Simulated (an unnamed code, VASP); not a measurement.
**Cross-check of K2PtCl4 between VASP and the unnamed code**

Aim: how closely do two programs agree when they are given the same cell, functional and k mesh? The cell is taken from a series of runs on this material, whose earlier steps may have relaxed, scaled, displaced or heated it; both programs get it as it stands.

Calculated with the unnamed code; plane waves, with VASP 6.6.1 beside it; PBEsol.

## 1. Set-up

It takes space group P4/mmm (No. 123, tetragonal). Conventional cell: a = 6.990 Å, b = 6.990 Å, c = 4.130 Å, α = 90.00°, β = 90.00°, γ = 90.00°. K has 8 Cl at 3.22 Å nearest. Nearest to Pt lie 4 Cl at 2.32 Å. Cl has 1 Pt at 2.32 Å and 4 K at 3.22 Å nearest. Farther neighbours and most contacts between anions are not listed.

Structure file:

```cif
data_structure
_symmetry_space_group_name_H-M 'P 1'
_symmetry_Int_Tables_number 1
_cell_length_a 6.9900
_cell_length_b 6.9900
_cell_length_c 4.1300
_cell_angle_alpha 90.000
_cell_angle_beta 90.000
_cell_angle_gamma 90.000
_cell_volume 201.79
loop_
_atom_site_label
_atom_site_type_symbol
_atom_site_fract_x
_atom_site_fract_y
_atom_site_fract_z
_atom_site_occupancy
K1 K 0.00000 0.50000 0.50000 1
K2 K 0.50000 0.00000 0.50000 1
Pt3 Pt 0.00000 0.00000 0.00000 1
Cl4 Cl 0.23500 0.23500 0.00000 1
Cl5 Cl 0.76500 0.23500 0.00000 1
Cl6 Cl 0.76500 0.76500 0.00000 1
Cl7 Cl 0.23500 0.76500 0.00000 1
```

## 2. VASP: single point, PBEsol

A single point takes one fixed geometry, so differences don't come from the geometry; what else differs is listed under the comparison.

Lines of VASP's logs that name or quote its potential files are left out.

File INCAR:

```
PREC = Accurate
ENCUT = 520
EDIFF = 1E-6
ISMEAR = 0
SIGMA = 0.1
LREAL = F
LASPH = T
NELM = 80
ALGO = Normal
ISIF = 2
LWAVE = F
LCHARG = F
GGA = PS
NBANDS = 37
```

File POSCAR:

```
K2PtCl4
1.0
    6.9900000000      0.0000000000      0.0000000000
    0.0000000000      6.9900000000      0.0000000000
    0.0000000000      0.0000000000      4.1300000000
K Pt Cl
2 1 4
Direct
    0.0000000000      0.5000000000      0.5000000000
    0.5000000000      0.0000000000      0.5000000000
    0.0000000000      0.0000000000      0.0000000000
    0.2350000000      0.2350000000      0.0000000000
    0.7650000000      0.2350000000      0.0000000000
    0.7650000000      0.7650000000      0.0000000000
    0.2350000000      0.7650000000      0.0000000000
```

File KPOINTS:

```
Automatic mesh
0
Gamma
  4 4 4
```

Potentials, in the order of the species: K_sv, Pt and Cl (PBE family, release 64).

On the command line:

```sh
mpirun -np 1 vasp_std > vasp.out
```

Numbers of over 12 decimals in the logs are rounded to 6 here.

Output:

```text
[banner, memory and clock lines left out]
POSCAR found type information on POSCAR K PtCl
 POSCAR found :  3 types and       7 ions
|                                                                             |
|                                                                             |
|     You enforced a specific xc type in the INCAR file but a different       |
|     [... a line on the potential file left out ...]
|     I HOPE YOU KNOW WHAT YOU ARE DOING!                                     |
|                                                                             |

 LDA part: xc-table for (Slater+PW92), standard interpolation
 POSCAR, INCAR and KPOINTS ok, starting setup
 FFT: planning ... GRIDC
 FFT: planning ... GRID_SOFT
 FFT: planning ... GRID
 WAVECAR not read
 entering main loop
N       E                     dE             d eps       ncg     rms          rms(c)
DAV:   1     0.424597329302E+03    0.42460E+03   -0.25459E+04  1332   0.133E+03
DAV:   2     0.824428128680E+01   -0.41635E+03   -0.40536E+03  1731   0.323E+02
DAV:   3    -0.267788362626E+02   -0.35023E+02   -0.34845E+02  1968   0.882E+01
DAV:   4    -0.276667186676E+02   -0.88788E+00   -0.88555E+00  2019   0.141E+01
DAV:   5    -0.277201707895E+02   -0.53452E-01   -0.53439E-01  1936   0.212E+00    0.153E+01
DAV:   6    -0.266359180688E+02    0.10843E+01   -0.44395E+00  1502   0.102E+01    0.945E+00
DAV:   7    -0.265231293204E+02    0.11279E+00   -0.76578E-01  1531   0.456E+00    0.485E+00
DAV:   8    -0.265082437394E+02    0.14886E-01   -0.95998E-02  1782   0.148E+00    0.687E-01
DAV:   9    -0.265124391196E+02   -0.41954E-02   -0.15031E-02  1788   0.665E-01    0.238E-01
DAV:  10    -0.265162861540E+02   -0.38470E-02   -0.25491E-03  1510   0.260E-01    0.116E-01
DAV:  11    -0.265177198600E+02   -0.14337E-02   -0.60745E-04  1660   0.994E-02    0.409E-02
DAV:  12    -0.265182983396E+02   -0.57848E-03   -0.48973E-04  1490   0.816E-02    0.202E-02
DAV:  13    -0.265183273055E+02   -0.28966E-04   -0.19288E-05  1635   0.198E-02    0.957E-03
DAV:  14    -0.265183391487E+02   -0.11843E-04   -0.99923E-06  1485   0.132E-02    0.162E-03
DAV:  15    -0.265183396496E+02   -0.50090E-06   -0.42442E-07  1254   0.297E-03
   1 F= -.26518340E+02 E0= -.26518340E+02  d E =-.295402E-15
```

OUTCAR, selected parts (step 2):

```text
 ion  position               nearest neighbor table
   1  0.000  0.500  0.500-   4 3.22   5 3.22   6 3.22   7 3.22   4 3.22   5 3.22   6 3.22   7 3.22

   2  0.500  0.000  0.500-   4 3.22   5 3.22   6 3.22   7 3.22   4 3.22   5 3.22   6 3.22   7 3.22

   3  0.000  0.000  0.000-   4 2.32   5 2.32   6 2.32   7 2.32
   4  0.235  0.235  0.000-   3 2.32   2 3.22   1 3.22   1 3.22   2 3.22
   5  0.765  0.235  0.000-   3 2.32   2 3.22   1 3.22   1 3.22   2 3.22
   6  0.765  0.765  0.000-   3 2.32   2 3.22   1 3.22   1 3.22   2 3.22
   7  0.235  0.765  0.000-   3 2.32   2 3.22   1 3.22   1 3.22   2 3.22

----------------------------------------------------------------------------------------

  volume of cell :     201.7922

  direct lattice vectors                    reciprocal lattice vectors
     6.990000000  0.000000000  0.000000000     0.143061516  0.000000000  0.000000000
     0.000000000  6.990000000  0.000000000     0.000000000  0.143061516  0.000000000
     0.000000000  0.000000000  4.130000000     0.000000000  0.000000000  0.242130751

 Following reciprocal coordinates:
            Coordinates               Weight
  0.000000  0.000000  0.000000      1.000000
  0.250000  0.000000  0.000000      4.000000
  0.500000  0.000000  0.000000      2.000000
  0.250000  0.250000  0.000000      4.000000
  0.500000  0.250000  0.000000      4.000000
  0.500000  0.500000  0.000000      1.000000
  0.000000  0.000000  0.250000      2.000000
  0.250000  0.000000  0.250000      8.000000
  0.500000  0.000000  0.250000      4.000000
  0.250000  0.250000  0.250000      8.000000
  0.500000  0.250000  0.250000      8.000000
  0.500000  0.500000  0.250000      2.000000
[...]
15      -3.8444      2.00000
     16      -3.0576      2.00000
     17      -3.0576      2.00000
     18      -2.9241      2.00000
     19      -2.8542      2.00000
     20      -2.8542      2.00000
     21      -1.9802      2.00000
     22      -1.3541      2.00000
     23      -1.3541      2.00000
     24      -0.7552      2.00000
     25      -0.1512      2.00000
     26       0.1854      2.00000
     27       0.1854      2.00000
     28       0.4591      2.00000
     29       3.0897      0.00000
     30       4.4376      0.00000
     31       5.6733      0.00000
     32       6.9912      0.00000
     33       7.0166      0.00000
     34       7.5930      0.00000
     35       7.6902      0.00000
     36       7.6902      0.00000
     37       9.1396      0.00000

 k-point    14 :       0.2500    0.0000    0.5000
  band No.  band energies     occupation
      1     -28.0671      2.00000
      2     -28.0659      2.00000
      3     -14.4565      2.00000
      4     -13.9033      2.00000
      5     -13.8438      2.00000
      6     -13.7762      2.00000
      7     -11.7330      2.00000
      8     -11.6632      2.00000
      9     -11.6631      2.00000
     10     -11.6336      2.00000
     11     -11.6336      2.00000
     12     -11.5943      2.00000
     13      -4.7166      2.00000
     14      -4.3840      2.00000
     15      -3.8164      2.00000
     16      -3.0872      2.00000
     17      -3.0054      2.00000
     18      -2.8581      2.00000
     19      -2.8119      2.00000
     20      -2.7569      2.00000
     21      -1.9821      2.00000
     22      -1.6613      2.00000
     23      -1.3271      2.00000
     24      -0.9381      2.00000
     25      -0.0445      2.00000
     26       0.1287      2.00000
     27       0.1978      2.00000
     28       0.4740      2.00000
     29       2.9307      0.00000
     30       4.6416      0.00000
     31       6.0632      0.00000
     32       6.9864      0.00000
     33       7.2114      0.00000
     34       7.7153      0.00000
     35       7.7392      0.00000
     36       8.1883      0.00000
     37       8.3399      0.00000

 k-point    15 :       0.5000    0.0000    0.5000
  band No.  band energies     occupation
      1     -28.0665      2.00000
      2     -28.0665      2.00000
      3     -14.3984      2.00000
      4     -13.9813      2.00000
      5     -13.8491      2.00000
      6     -13.7707      2.00000
      7     -11.6681      2.00000
      8     -11.6532      2.00000
      9     -11.6527      2.00000
     10     -11.6439      2.00000
     11     -11.6437      2.00000
     12     -11.6426      2.00000
     13      -4.6062      2.00000
     14      -4.4665      2.00000
     15      -3.7645      2.00000
     16      -3.1356      2.00000
     17      -3.0465      2.00000
     18      -2.8619      2.00000
     19      -2.6992      2.00000
     20      -2.5432      2.00000
     21      -1.9840      2.00000
     22      -1.9431      2.00000
     23      -1.2759      2.00000
     24      -1.1874      2.00000
     25       0.0297      2.00000
     26       0.0729      2.00000
     27       0.2102      2.00000
     28       0.4881      2.00000
     29       2.7858      0.00000
     30       4.8921      0.00000
     31       6.5905      0.00000
     32       6.8582      0.00000
     33       7.5450      0.00000
     34       7.6789      0.00000
     35       7.8973      0.00000
     36       7.9005      0.00000
     37       8.9647      0.00000

 k-point    16 :       0.2500    0.2500    0.5000
  band No.  band energies     occupation
      1     -28.0670      2.00000
      2     -28.0661      2.00000
      3     -14.4108      2.00000
      4     -13.9029      2.00000
      5     -13.8780      2.00000
      6     -13.8087      2.00000
      7     -11.7030      2.00000
      8     -11.6700      2.00000
      9     -11.6489      2.00000
     10     -11.6486      2.00000
     11     -11.6257      2.00000
     12     -11.6064      2.00000
     13      -4.6117      2.00000
     14      -4.4840      2.00000
     15      -3.7954      2.00000
     16      -3.0179      2.00000
     17      -2.9496      2.00000
     18      -2.8683      2.00000
     19      -2.8141      2.00000
     20      -2.6363      2.00000
     21      -1.9896      2.00000
     22      -1.6448      2.00000
     23      -1.6025      2.00000
     24      -1.1139      2.00000
     25       0.0670      2.00000
     26       0.1428      2.00000
     27       0.1504      2.00000
     28       0.4822      2.00000
     29       2.7258      0.00000
     30       4.8210      0.00000
     31       6.4104      0.00000
     32       7.0281      0.00000
     33       7.3864      0.00000
     34       7.9118      0.00000
     35       8.1050      0.00000
     36       8.2877      0.00000
     37       8.3432      0.00000

------------------------ aborting loop because EDIFF is reached ----------------------------------------

  FORCE on cell =-STRESS in cart. coord.  units (eV):
  Direction    XX          YY          ZZ          XY          YZ          ZX
  --------------------------------------------------------------------------------------
  augment   -10.70503   -10.70503    -4.04634     0.00000     0.00000     0.00000
  -------------------------------------------------------------------------------------
  Total       -1.8744855     -1.8744855     -0.0561949      0.0000000     -0.0000000      0.0000000
  in kB      -14.8829236    -14.8829236     -0.4461726      0.0000000     -0.0000000      0.0000000
  external PRESSURE =     -10.0706733 kB  Pullay stress =       0.0000000 kB

 VOLUME and BASIS-vectors are now :
 -----------------------------------------------------------------------------
  energy-cutoff  :      520.00
  volume of cell :      201.79
      direct lattice vectors                 reciprocal lattice vectors
     6.990000000  0.000000000  0.000000000     0.143061516  0.000000000  0.000000000
     0.000000000  6.990000000  0.000000000     0.000000000  0.143061516  0.000000000
     0.000000000  0.000000000  4.130000000     0.000000000  0.000000000  0.242130751

 POSITION                                       TOTAL-FORCE (eV/Angst)
 -----------------------------------------------------------------------------------
      0.00000      3.49500      2.06500         0.000000     -0.000000      0.000000
      3.49500      0.00000      2.06500         0.000000     -0.000000      0.000000
      0.00000      0.00000      0.00000         0.000000     -0.000000      0.000000
      1.64265      1.64265      0.00000        -0.266505     -0.266505     -0.000000
      5.34735      1.64265      0.00000         0.266505     -0.266505      0.000000
      5.34735      5.34735      0.00000         0.266505      0.266505      0.000000
      1.64265      5.34735      0.00000        -0.266505      0.266505     -0.000000
 -----------------------------------------------------------------------------------
    total drift:                                0.000000     -0.000000     -0.000000

  FREE ENERGIE OF THE ION-ELECTRON SYSTEM (eV)
  ---------------------------------------------------
  free  energy   TOTEN  =       -26.5183396496 eV

  energy  without entropy=      -26.5183396496  energy(sigma->0) =      -26.51833965

[... 2 further parts left out ...]
```

The run ends at a pressure of -1.01 GPa, with forces up to 0.38 eV/Å.

(Part 1 of 2 ends here.)

[Lines on the potential files, build, host, timing and source positions are cut from VASP's logs without a mark.]

[Logs are printed without paths, hosts, clocks, repeated set-up lines and the standing remarks that a program may print on its own settings, such as how far it seeks lower states.]

[Hosts, paths, dates, database ids (printed as entryN), source tags and the programs' standing remarks are cut or masked in the printed files.]

[VASP runs that did not converge can be left out without a line of their own.]
